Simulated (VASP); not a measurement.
# LiTlPd2 (I4/mmm) in VASP: single point with r2SCAN

Aim: the single point of LiTlPd2 with r2SCAN.

Everything below comes from runs of VASP 6.6.1. Logs are shortened: lines on timing, memory, paths and dates and some standing lists are left out, and cuts for length are marked.

### 1 The cell of the first run

The structure is tetragonal, space group I4/mmm (No. 139). Conventional cell: a = 4.153 Å, b = 4.153 Å, c = 7.515 Å, α = 90.00°, β = 90.00°, γ = 90.00°. Within 3.8 Å of Li (site symmetry 4/mmm) lie 8 Pd at 2.80 Å and 6 Tl at 2.94 to 3.76 Å. Within 3.8 Å of Tl (site symmetry 4/mmm) lie 8 Pd at 2.80 Å and 6 Li at 2.94 to 3.76 Å. Within 3.8 Å of Pd (site symmetry -4m2) lie 4 Li at 2.80 Å and 4 Tl at 2.80 Å and 6 Pd at 2.94 to 3.76 Å.

### 2 Single point, r2SCAN

POSCAR reads:

```
LiTlPd2
1.0
   -2.0763265000      2.0763265000      3.7577405100
    2.0763265000     -2.0763265000      3.7577405100
    2.0763265000      2.0763265000     -3.7577405100
Li Tl Pd
1 1 2
Direct
    0.5000000000      0.5000000000      0.0000000000
    0.0000000000      0.0000000000      0.0000000000
    0.7500000000      0.2500000000      0.5000000000
    0.2500000000      0.7500000000      0.5000000000
```

INCAR.step1 reads:

```
SYSTEM = LiTlPd2
ALGO = Normal
EDIFF = 1E-4
ENCUT = 520
GGA = PE
ISMEAR = -1
LASPH = .True.
LCHARG = .False.
LREAL = .False.
LWAVE = .True.
NBANDS = 26
NELM = 100
PREC = Accurate
SIGMA = 0.05
```

INCAR.step2 reads:

```
SYSTEM = LiTlPd2
ALGO = Normal
EDIFF = 1E-6
ENCUT = 520
ISIF = 2
ISMEAR = -1
ISTART = 1
LASPH = .True.
LCHARG = .False.
LMIXTAU = .True.
LREAL = .False.
LWAVE = .False.
METAGGA = R2SCAN
NBANDS = 26
NELM = 100
PREC = Accurate
SIGMA = 0.05
```

KPOINTS reads:

```
k-points
0
Gamma
  12 12 12
  0 0 0
```

Potentials or basis: VASP PAW PBE potentials, release 64 (Li_sv, Tl_d, Pd).

Started as:

```bash
cat potpaw_PBE.64/Li_sv/POTCAR potpaw_PBE.64/Tl_d/POTCAR potpaw_PBE.64/Pd/POTCAR > POTCAR
cp INCAR.step1 INCAR
mpirun -np 1 vasp_std > vasp.out
cp INCAR.step2 INCAR
mpirun -np 1 vasp_std > vasp.out
```

OUTCAR:

```text
SYSTEM = LiTlPd2
   EDIFF = 1E-6
   ENCUT = 520
   ISIF = 2
   ISMEAR = -1
   ISTART = 1
   LASPH = .True.
   LREAL = .False.
   METAGGA = R2SCAN
   NELM = 100
   PREC = Accurate

 ion  position               nearest neighbor table
   1  0.500  0.500  0.000-   4 2.80   3 2.80   4 2.80   3 2.80   3 2.80   4 2.80   3 2.80   4 2.80
                             2 2.94   2 2.94   2 2.94   2 2.94
   2  0.000  0.000  0.000-   3 2.80   4 2.80   3 2.80   4 2.80   3 2.80   4 2.80   3 2.80   4 2.80
                             1 2.94   1 2.94   1 2.94   1 2.94
   3  0.750  0.250  0.500-   1 2.80   2 2.80   1 2.80   2 2.80   1 2.80   2 2.80   1 2.80   2 2.80
                             4 2.94   4 2.94   4 2.94   4 2.94
   4  0.250  0.750  0.500-   2 2.80   1 2.80   2 2.80   1 2.80   1 2.80   2 2.80   1 2.80   2 2.80
                             3 2.94   3 2.94   3 2.94   3 2.94

  LATTYP: Found a body centered tetragonal cell.
 ALAT       =     4.1526530000
 C/A-ratio  =     1.8098023167

  Lattice vectors:

 A1 = (  -2.0763265000,   2.0763265000,   3.7577405100)
 A2 = (   2.0763265000,  -2.0763265000,   3.7577405100)
 A3 = (   2.0763265000,   2.0763265000,  -3.7577405100)

Analysis of symmetry for initial positions (statically):
=====================================================================
 Subroutine PRICEL returns:
 Original cell was already a primitive cell.

 Routine SETGRP: Setting up the symmetry group for a
 body centered tetragonal supercell.

 Subroutine GETGRP returns: Found 16 space group operations
 (whereof 16 operations were pure point group operations)
 out of a pool of 16 trial point group operations.

The static configuration has the point symmetry D_4h.

Analysis of symmetry for dynamics (positions and initial velocities):
=====================================================================
 Subroutine PRICEL returns:
 Original cell was already a primitive cell.

 Routine SETGRP: Setting up the symmetry group for a
 body centered tetragonal supercell.

 Subroutine GETGRP returns: Found 16 space group operations
 (whereof 16 operations were pure point group operations)
 out of a pool of 16 trial point group operations.

The dynamic configuration has the point symmetry D_4h.

 Subroutine INISYM returns: Found 16 space group operations
 (whereof 16 operations are pure point group operations),
 and found     1 'primitive' translations

----------------------------------------------------------------------------------------

                                     Primitive cell

  volume of cell :      64.8005

  direct lattice vectors                    reciprocal lattice vectors
    -2.076326500  2.076326500  3.757740510     0.000000000  0.240809911  0.133058682
     2.076326500 -2.076326500  3.757740510     0.240809911  0.000000000  0.133058682
     2.076326500  2.076326500 -3.757740510     0.240809911  0.240809911  0.000000000

  length of vectors
     4.768949277  4.768949277  4.768949277     0.275125474  0.275125474  0.340556642

  position of ions in fractional coordinates (direct lattice)
     0.500000000  0.500000000  0.000000000
     0.000000000  0.000000000  0.000000000
     0.750000000  0.250000000  0.500000000
     0.250000000  0.750000000  0.500000000

  ion indices of the primitive-cell ions
   primitive index   ion index
                 1           1
                 2           2
                 3           3
                 4           4

----------------------------------------------------------------------------------------

 KPOINTS: k-points

Automatic generation of k-mesh.
 Grid dimensions read from file:
 generate k-points for:   12   12   12

 Generating k-lattice:

  Cartesian coordinates                     Fractional coordinates (reciprocal lattice)
     0.000000000  0.020067493  0.011088224     0.083333333  0.000000000 -0.000000000
     0.020067493  0.000000000  0.011088224     0.000000000  0.083333333 -0.000000000
     0.020067493  0.020067493  0.000000000     0.000000000  0.000000000  0.083333333

  Length of vectors
     0.022927123  0.022927123  0.028379720

  Shift w.r.t. Gamma in fractional coordinates (k-lattice)
     0.000000000  0.000000000  0.000000000

 Subroutine IBZKPT returns following result:
 ===========================================

 Found    163 irreducible k-points:

 Following reciprocal coordinates:
            Coordinates               Weight
  0.000000  0.000000  0.000000      1.000000
  0.083333  0.000000  0.000000      8.000000
  0.166667  0.000000 -0.000000      8.000000
  0.250000  0.000000  0.000000      8.000000
  0.333333  0.000000  0.000000      8.000000
  0.416667  0.000000 -0.000000      8.000000
[... 16 lines left out ...]
  0.500000  0.166667  0.000000     16.000000
 -0.416667  0.166667 -0.000000     16.000000
 [... further k-points ...]
   k-points           NKPTS =    163   k-points in BZ     NKDIM =    163   number of bands    NBANDS=     26
   number of dos      NEDOS =    301   number of ions     NIONS =      4
   total plane-waves  NPLWV =  46656
   dimension x,y,z NGX =    36 NGY =   36 NGZ =   36
   dimension x,y,z NGXF=    72 NGYF=   72 NGZF=   72
   ions per type =               1   1   2
   NGX,Y,Z   is equivalent  to a cutoff of  12.55, 12.55, 12.55 a.u.
   NGXF,Y,Z  is equivalent  to a cutoff of  25.10, 25.10, 25.10 a.u.
 SYSTEM =  LiTlPd2
   PREC   = accura    normal or accurate (medium, high low for compatibility)
   ISTART =      1    job   : 0-new  1-cont  2-samecut
   ICHARG =      0    charge: 1-file 2-atom 10-const
   ISPIN  =      1    spin polarized calculation?
   LNONCOLLINEAR =      F non collinear calculations
   LSORBIT =      F    spin-orbit coupling
   LASPH  =      T    aspherical Exc in radial PAW
   ENCUT  =  520.0 eV  38.22 Ry    6.18 a.u.   8.87  8.87  8.87*2*pi/ulx,y,z
   NELM   =    100;   NELMIN=  2; NELMDL=  0     # of ELM steps
   EDIFF  = 0.1E-05   stopping-criterion for ELM
   LREAL  =      F    real-space projection
   EDIFFG = 0.1E-04   stopping-criterion for IOM
   NSW    =      0    number of steps for IOM
   IBRION =     -1    ionic relax: 0-MD 1-quasi-New 2-CG
   NFREE  =      0    steps in history (QN), initial steepest desc. (CG)
   ISIF   =      2    stress and relaxation
   ISYM   =      2    0-nonsym 1-usesym 2-fastsym
   POTIM  = 0.5000    time-step for ionic-motion
   TEBEG  =    0.0;   TEEND  =   0.0 temperature during run
   PSTRESS=    0.0 pullay stress
   NELECT =      36.0000    total number of electrons
   NUPDOWN=      -1.0000    fix difference up-down
   EMIN   =  10.00;   EMAX   =-10.00  energy-range for DOS
   EFERMI =   0.00;   METHOD = LEGACY
   ISMEAR =    -1;   SIGMA  =   0.05  broadening in eV -4-tet -1-fermi 0-gaus
   EFERMI_NEDOS =   21; number of points for ismear=-14 and -15
   IALGO  =     38    algorithm
   IMIX   =      4    mixing-type and parameters
     AMIX     =   0.40;   BMIX     =  1.00
     AMIX_MAG =   1.60;   BMIX_MAG =  1.00
  volume/ion in A,a.u.               =      16.20       109.32
  Fermi-wavevector in a.u.,A,eV,Ry     =   1.345808  2.543208 24.642846  1.811198
  Thomas-Fermi vector in A             =   2.473691
   LORBIT       =      0    0 simple, 1 ext, 2 COOP (PROOUT), +10 PAW based schemes
   METAGGA = R2SCAN    functional components
   LHFCALC =     F    Hartree Fock is set to
   AEXX    =    0.0000 exact exchange contribution
   IVDW    =     0    specifies the selected vdW correction
   LEPSILON=     F    determine dielectric tensor
   LRPA    =     F    only Hartree local field effects (RPA)
 non-spin polarized calculation
  energy-cutoff  :      520.00
  volume of cell :       64.80
 maximum number of plane-waves:      1774
   NGX = 17   NGY = 17   NGZ = 17

 number of electron      36.0000004 magnetization

 Free energy of the ion-electron system (eV)
  ---------------------------------------------------
  ext. energy  EPLUGINS =         0.00000000
  ---------------------------------------------------
  free energy    TOTEN  =      -103.14321378 eV

  energy without entropy =     -103.13582866  energy(sigma->0) =     -103.13952122

 E-fermi :   7.9278     XC(G=0): -12.4401

 val. band max:        7.9153767209   @ k =   0.2500   0.2500   0.0000
 cond. band min:       7.9308020158   @ k =   0.4167   0.3333   0.0833
 fundamental gap:      0.0154252949
 Fermi energy:         7.9277685236

 k-point     1 :       0.0000    0.0000    0.0000
  band No.  band energies     occupation
      1     -39.4913      2.00000
      2      -4.1299      2.00000
      3      -4.0663      2.00000
      4      -4.0663      2.00000
      5      -4.0292      2.00000
      6      -4.0028      2.00000
[... 18 lines left out ...]
     25      16.4348      0.00000
     26      16.6766      0.00000

 k-point     2 :       0.0833    0.0000    0.0000
  band No.  band energies     occupation
      1     -39.4913      2.00000
      2      -4.1267      2.00000
      3      -4.0689      2.00000
      4      -4.0678      2.00000
      5      -4.0243      2.00000
      6      -4.0054      2.00000
[... 18 lines left out ...]
     25      16.5895      0.00000
     26      17.0272      0.00000

 k-point     3 :       0.1667    0.0000   -0.0000
  band No.  band energies     occupation
      1     -39.4913      2.00000
      2      -4.1219      2.00000
      3      -4.0753      2.00000
      4      -4.0720      2.00000
      5      -4.0123      2.00000
      6      -4.0086      2.00000
[... 18 lines left out ...]
     25      16.5186      0.00000
     26      16.8898      0.00000

 k-point     4 :       0.2500    0.0000    0.0000
  band No.  band energies     occupation
      1     -39.4913      2.00000
      2      -4.1246      2.00000
      3      -4.0807      2.00000
      4      -4.0778      2.00000
      5      -4.0214      2.00000
      6      -3.9826      2.00000
[... 18 lines left out ...]
     25      16.6430      0.00000
     26      17.2210      0.00000

 k-point     5 :       0.3333    0.0000    0.0000
  band No.  band energies     occupation
      1     -39.4912      2.00000
      2      -4.1356      2.00000
      3      -4.0838      2.00000
      4      -4.0825      2.00000
      5      -4.0301      2.00000
      6      -3.9532      2.00000
[... 18 lines left out ...]
     25      17.6164      0.00000
     26      17.9269      0.00000

 k-point     6 :       0.4167    0.0000   -0.0000
  band No.  band energies     occupation
      1     -39.4912      2.00000
      2      -4.1468      2.00000
      3      -4.0883      2.00000
      4      -4.0828      2.00000
      5      -4.0362      2.00000
      6      -3.9304      2.00000
[... 427 lines left out ...]
 k-point    21 :       0.3333    0.1667   -0.0000
  band No.  band energies     occupation
      1     -39.4912      2.00000
      2      -4.1278      2.00000
      3      -4.0984      2.00000
      4      -4.0678      2.00000
      5      -4.0372      2.00000
      6      -3.9475      2.00000
[... 18 lines left out ...]
     25      18.5928      0.00000
     26      19.1733      0.00000

 k-point    22 :       0.4167    0.1667   -0.0000
  band No.  band energies     occupation
      1     -39.4911      2.00000
      2      -4.1326      2.00000
      3      -4.0983      2.00000
      4      -4.0635      2.00000
      5      -4.0460      2.00000
      6      -3.9256      2.00000
[... 18 lines left out ...]
     25      17.8869      0.00000
     26      19.0235      0.00000

 k-point    23 :       0.5000    0.1667    0.0000
  band No.  band energies     occupation
      1     -39.4911      2.00000
      2      -4.1329      2.00000
      3      -4.0921      2.00000
      4      -4.0617      2.00000
      5      -4.0506      2.00000
      6      -3.9165      2.00000
[... 18 lines left out ...]
     25      18.0465      0.00000
     26      19.3692      0.00000

 k-point    24 :      -0.4167    0.1667   -0.0000
  band No.  band energies     occupation
      1     -39.4911      2.00000
      2      -4.1271      2.00000
      3      -4.0823      2.00000
      4      -4.0619      2.00000
      5      -4.0504      2.00000
      6      -3.9239      2.00000
[... 18 lines left out ...]
     25      18.0418      0.00000
     26      19.2921      0.00000

 [... further k-points ...]
[... 5 lines left out ...]
  --------------------------------------------------------------------------------------
  -------------------------------------------------------------------------------------
  Total       -0.0498463     -0.0498463     -0.0930349      0.0000000      0.0000000      0.0000000
  in kB       -1.2324386     -1.2324386     -2.3002675      0.0000000      0.0000000      0.0000000
  external PRESSURE =      -1.5883816 kB  Pullay stress =       0.0000000 kB

 VOLUME and BASIS-vectors are now :
 -----------------------------------------------------------------------------
  energy-cutoff  :      520.00
  volume of cell :       64.80
      direct lattice vectors                 reciprocal lattice vectors
    -2.076326500  2.076326500  3.757740510     0.000000000  0.240809911  0.133058682
     2.076326500 -2.076326500  3.757740510     0.240809911  0.000000000  0.133058682
     2.076326500  2.076326500 -3.757740510     0.240809911  0.240809911  0.000000000

 POSITION                                       TOTAL-FORCE (eV/Angst)
 -----------------------------------------------------------------------------------
      0.00000      0.00000      3.75774         0.000000     -0.000000      0.000000
      0.00000      0.00000      0.00000         0.000000     -0.000000      0.000000
      0.00000      2.07633      1.87887        -0.000000     -0.000000     -0.000000
      2.07633      0.00000      1.87887        -0.000000      0.000000     -0.000000
 -----------------------------------------------------------------------------------
    total drift:                               -0.000000      0.000000      0.000000

  FREE ENERGIE OF THE ION-ELECTRON SYSTEM (eV)
  ---------------------------------------------------
  free  energy   TOTEN  =      -103.1432137794 eV

  energy  without entropy=     -103.1358286561  energy(sigma->0) =     -103.13952122
```

It took 10 min on 1 thread of Intel Xeon 6975P-C (Granite Rapids), shared host; peak memory 0.42 GiB.

What came out:

| Quantity | Value |
| --- | --- |
| Free energy | -103.1432 eV |
| Band gap on the k mesh | zero (bands 18 and 19 overlap by 4.08 eV) |

Levels at points of the mesh, in eV from the Fermi level:
| k point | band 15 | band 16 | band 17 | band 18 | band 19 | band 20 | band 21 | band 22 |
| --- | --- | --- | --- | --- | --- | --- | --- | --- |
| (0.00, 0.00, 0.00) | -1.66 | -1.27 | -0.47 | 2.39 | 4.07 | 5.69 | 5.69 | 5.80 |
| (0.50, 0.00, 0.00) | -2.36 | -2.30 | -2.13 | -1.76 | 2.69 | 2.84 | 4.83 | 6.37 |
| (0.50, 0.50, 0.00) | -1.80 | -1.76 | -1.53 | -1.29 | -0.46 | 0.74 | 3.98 | 4.43 |
| (0.50, 0.50, 0.50) | -2.24 | -2.02 | -1.31 | -0.48 | 0.47 | 0.47 | 6.18 | 6.77 |

Caveat: the cutoff is under 1.25 times the usual one of these potentials, so pressure, stress and relaxed cells hold a basis-set (Pulay) error; the PAW data sets were made with another functional, which shifts forces and pressure a little; spin-orbit coupling is left out, which moves the levels of the heavy elements.
